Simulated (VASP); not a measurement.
# VASP 6.6.1 run: CaHCl

INCAR

```
NSW = 0
LWAVE = .FALSE.
NELM = 120
NBANDS = 27
PREC = Accurate
ISIF = 2
IBRION = -1
GGA = PE
ISMEAR = -1
LASPH = .TRUE.
SIGMA = 0.02
LCHARG = .FALSE.
EDIFF = 1E-7
ENCUT = 520
LREAL = .FALSE.
NELMIN = 8
```

KPOINTS

```
KPOINTS created by Atomic Simulation Environment
0
Gamma
6 6 4
0 0 0
```

POSCAR

```
Ca H  Cl
 1.0000000000000000
     3.5980030743999998    0.0000000000000000    0.0000000000000000
     0.0000000000000000    3.5980030743999998    0.0000000000000000
     0.0000000000000000    0.0000000000000000    6.4475242274999998
 Ca  H   Cl
   2   2   2
Cartesian
 -0.0000000000000000  1.7990015371999999  1.2609737212449994
  1.7990015371999999 -0.0000000000000000  5.1865505062550010
  0.0000000000000000  0.0000000000000000  0.0000000000000000
  1.7990015371999999  1.7990015371999999  0.0000000000000000
  0.0000000000000000  1.7990015371999999  4.1758229580836153
  1.7990015371999999 -0.0000000000000000  2.2717012694163823
```

The recommended PBE PAW datasets give the neutral cell 36 valence electrons.

Command

```
mpirun -np 1 vasp_std
```

OSZICAR

```
N       E                     dE             d eps       ncg     rms          rms(c)
DAV:   1     0.319487185197E+03    0.31949E+03   -0.17513E+04  1620   0.128E+03
DAV:   2     0.152484696783E+00   -0.31933E+03   -0.31001E+03  1904   0.356E+02
DAV:   3    -0.228296632542E+02   -0.22982E+02   -0.22866E+02  2414   0.854E+01
DAV:   4    -0.239695401745E+02   -0.11399E+01   -0.11373E+01  2714   0.160E+01
DAV:   5    -0.239949743640E+02   -0.25434E-01   -0.25433E-01  2313   0.171E+00    0.830E+00
DAV:   6    -0.229297333445E+02    0.10652E+01   -0.11165E+00  1874   0.663E+00    0.477E+00
DAV:   7    -0.226177383039E+02    0.31200E+00   -0.17002E+00  1989   0.666E+00    0.137E+00
DAV:   8    -0.226330142035E+02   -0.15276E-01   -0.19049E-01  2039   0.255E+00    0.626E-01
DAV:   9    -0.226341832790E+02   -0.11691E-02   -0.11754E-02  2366   0.583E-01    0.308E-01
DAV:  10    -0.226353666578E+02   -0.11834E-02   -0.19999E-03  2247   0.264E-01    0.109E-01
DAV:  11    -0.226354770638E+02   -0.11041E-03   -0.26771E-04  2276   0.101E-01    0.466E-02
DAV:  12    -0.226354875966E+02   -0.10533E-04   -0.65465E-05  2109   0.428E-02    0.200E-02
DAV:  13    -0.226354881120E+02   -0.51546E-06   -0.10064E-05  2436   0.159E-02    0.717E-03
DAV:  14    -0.226354885853E+02   -0.47330E-06   -0.15884E-06  2250   0.704E-03    0.194E-03
DAV:  15    -0.226354885295E+02    0.55849E-07   -0.15972E-07  1684   0.270E-03
   1 F= -.22635489E+02 E0= -.22635489E+02  d E =-.564957E-12
```

From OUTCAR

```
k-points           NKPTS =     30   k-points in BZ     NKDIM =     30   number of bands    NBANDS=     27

   NELECT =      36.0000    total number of electrons

   dimension x,y,z NGX =    28 NGY =   28 NGZ =   48
   dimension x,y,z NGXF=    56 NGYF=   56 NGZF=   96

  energy-cutoff  :      520.00
  volume of cell :       83.47
      direct lattice vectors                 reciprocal lattice vectors
     3.598003074  0.000000000  0.000000000     0.277931947  0.000000000  0.000000000
     0.000000000  3.598003074  0.000000000     0.000000000  0.277931947  0.000000000
     0.000000000  0.000000000  6.447524227     0.000000000  0.000000000  0.155098293

 k-points in reciprocal lattice and weights: KPOINTS created by Atomic Simulation Env
   0.00000000  0.00000000  0.00000000       0.007
   0.16666667  0.00000000  0.00000000       0.028
   0.33333333  0.00000000  0.00000000       0.028
   0.50000000  0.00000000  0.00000000       0.014
   0.16666667  0.16666667  0.00000000       0.028
   0.33333333  0.16666667  0.00000000       0.056
   0.50000000  0.16666667  0.00000000       0.028
   0.33333333  0.33333333  0.00000000       0.028
   ...

 E-fermi :   3.6127

 k-point     1 :       0.0000    0.0000    0.0000
  band No.  band energies     occupation
      1     -35.0428      2.00000
      2     -35.0068      2.00000
      3     -16.3165      2.00000
      4     -16.0595      2.00000
      5     -16.0595      2.00000
      6     -16.0381      2.00000
      7     -15.9865      2.00000
      8     -15.9865      2.00000
      9     -11.8971      2.00000
     10     -10.9356      2.00000
     11      -1.4253      2.00000
     12       0.4563      2.00000
     13       0.4563      2.00000
     14       0.9443      2.00000
     15       1.6584      2.00000
     16       1.7195      2.00000
     17       1.7195      2.00000
     18       3.0054      2.00000
     19       7.3319      0.00000
     20       8.2287      0.00000
     21       9.0320      0.00000
     22       9.0320      0.00000
     23       9.4727      0.00000
     24       9.7432      0.00000
     25      10.3429      0.00000
     26      10.4144      0.00000
     27      11.0680      0.00000

 k-point     2 :       0.1667    0.0000    0.0000
  band No.  band energies     occupation
      1     -35.0359      2.00000
      2     -35.0047      2.00000
      3     -16.2828      2.00000
      4     -16.1638      2.00000
      5     -16.0832      2.00000
      6     -16.0473      2.00000
      7     -16.0164      2.00000
      8     -15.9840      2.00000
      9     -11.7428      2.00000
     10     -10.9003      2.00000
     11      -1.1926      2.00000
     12      -0.2813      2.00000
     13       0.4988      2.00000
     14       0.6301      2.00000
     15       1.3122      2.00000
     16       1.5622      2.00000
     17       2.3486      2.00000
     18       3.0168      2.00000
     19       7.8083      0.00000
     20       7.9074      0.00000
     21       8.5759      0.00000
     22       8.6686      0.00000
     23       9.9385      0.00000
     24      10.1173      0.00000
     25      10.6632      0.00000
     26      10.7369      0.00000
     27      10.7511      0.00000

 ...

  Total        7.4778589      7.4778589      6.2483254      0.0000000      0.0000000      0.0000000
  in kB      143.5396238    143.5396238    119.9383800      0.0000000      0.0000000      0.0000000
  external PRESSURE =     135.6725425 kB  Pullay stress =       0.0000000 kB

 POSITION                                       TOTAL-FORCE (eV/Angst)
 -----------------------------------------------------------------------------------
      0.00000      1.79900      1.26097         0.000000      0.000000     -0.054249
      1.79900      0.00000      5.18655        -0.000000     -0.000000      0.054249
      0.00000      0.00000      0.00000        -0.000000     -0.000000      0.000000
      1.79900      1.79900      0.00000         0.000000     -0.000000      0.000000
      0.00000      1.79900      4.17582        -0.000000      0.000000      0.004885
      1.79900      0.00000      2.27170         0.000000     -0.000000     -0.004885
 -----------------------------------------------------------------------------------
    total drift:                                0.000000      0.000000      0.000000

  FREE ENERGIE OF THE ION-ELECTRON SYSTEM (eV)
  ---------------------------------------------------
  free  energy   TOTEN  =       -22.6354885295 eV

  energy  without entropy=      -22.6354885295  energy(sigma->0) =      -22.63548853
```

It converged. Results: gap between bands v and c on the k mesh 3.67 eV; least direct gap on the k mesh 3.70 eV; pressure 13.6 GPa; largest force 0.05 eV/Å. Band v is the last that the valence electrons fill when counted band by band, and c is the next.

On sound settings PBE gives a gap of 3.67 eV on its mesh and a pressure of 13.6 GPa for the intended cell.

The run took about 51 s on one core of a shared host (Intel Xeon Platinum 8488C) and held 0.22 GiB at most.
